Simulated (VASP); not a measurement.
A run of VASP 6.6.1:

File INCAR:

```
SYSTEM = TaPb
PREC = Accurate
ENCUT = 520
EDIFF = 1E-6
ISMEAR = 0
SIGMA = 0.1
LREAL = .FALSE.
LASPH = .TRUE.
NELM = 100
ALGO = Normal
ISIF = 2
LWAVE = .FALSE.
LCHARG = .FALSE.
GGA = PE
NBANDS = 20
```

File KPOINTS:

```
regular mesh
0
G
  14 14 14
  0 0 0
```

Contents of POSCAR:

```
TaPb
1.0
    0.0000000000      2.5549186888      2.5549186888
    2.5549186888      0.0000000000      2.5549186888
    2.5549186888      2.5549186888      0.0000000000
Ta Pb
1 1
Direct
    0.0000000000      0.0000000000      0.0000000000
    0.5000000000      0.5000000000      0.5000000000
```

Potentials or basis: VASP PAW PBE potentials, release 64 (Ta_pv, Pb_d).

Launch:

```console
$ cat potpaw_PBE.64/Ta_pv/POTCAR potpaw_PBE.64/Pb_d/POTCAR > POTCAR
$ mpirun -np 1 vasp_std > vasp.out
```

Hardware: 1 thread of Intel(R) Xeon(R) Platinum 8488C (Sapphire Rapids) (shared host).

Q: How long does it take, and how much memory?

A: It took 34 s on 1 thread of Intel(R) Xeon(R) Platinum 8488C (Sapphire Rapids), with other jobs on the host, peak memory 0.2 GiB. Counts: scf iterations 12, k points 104.
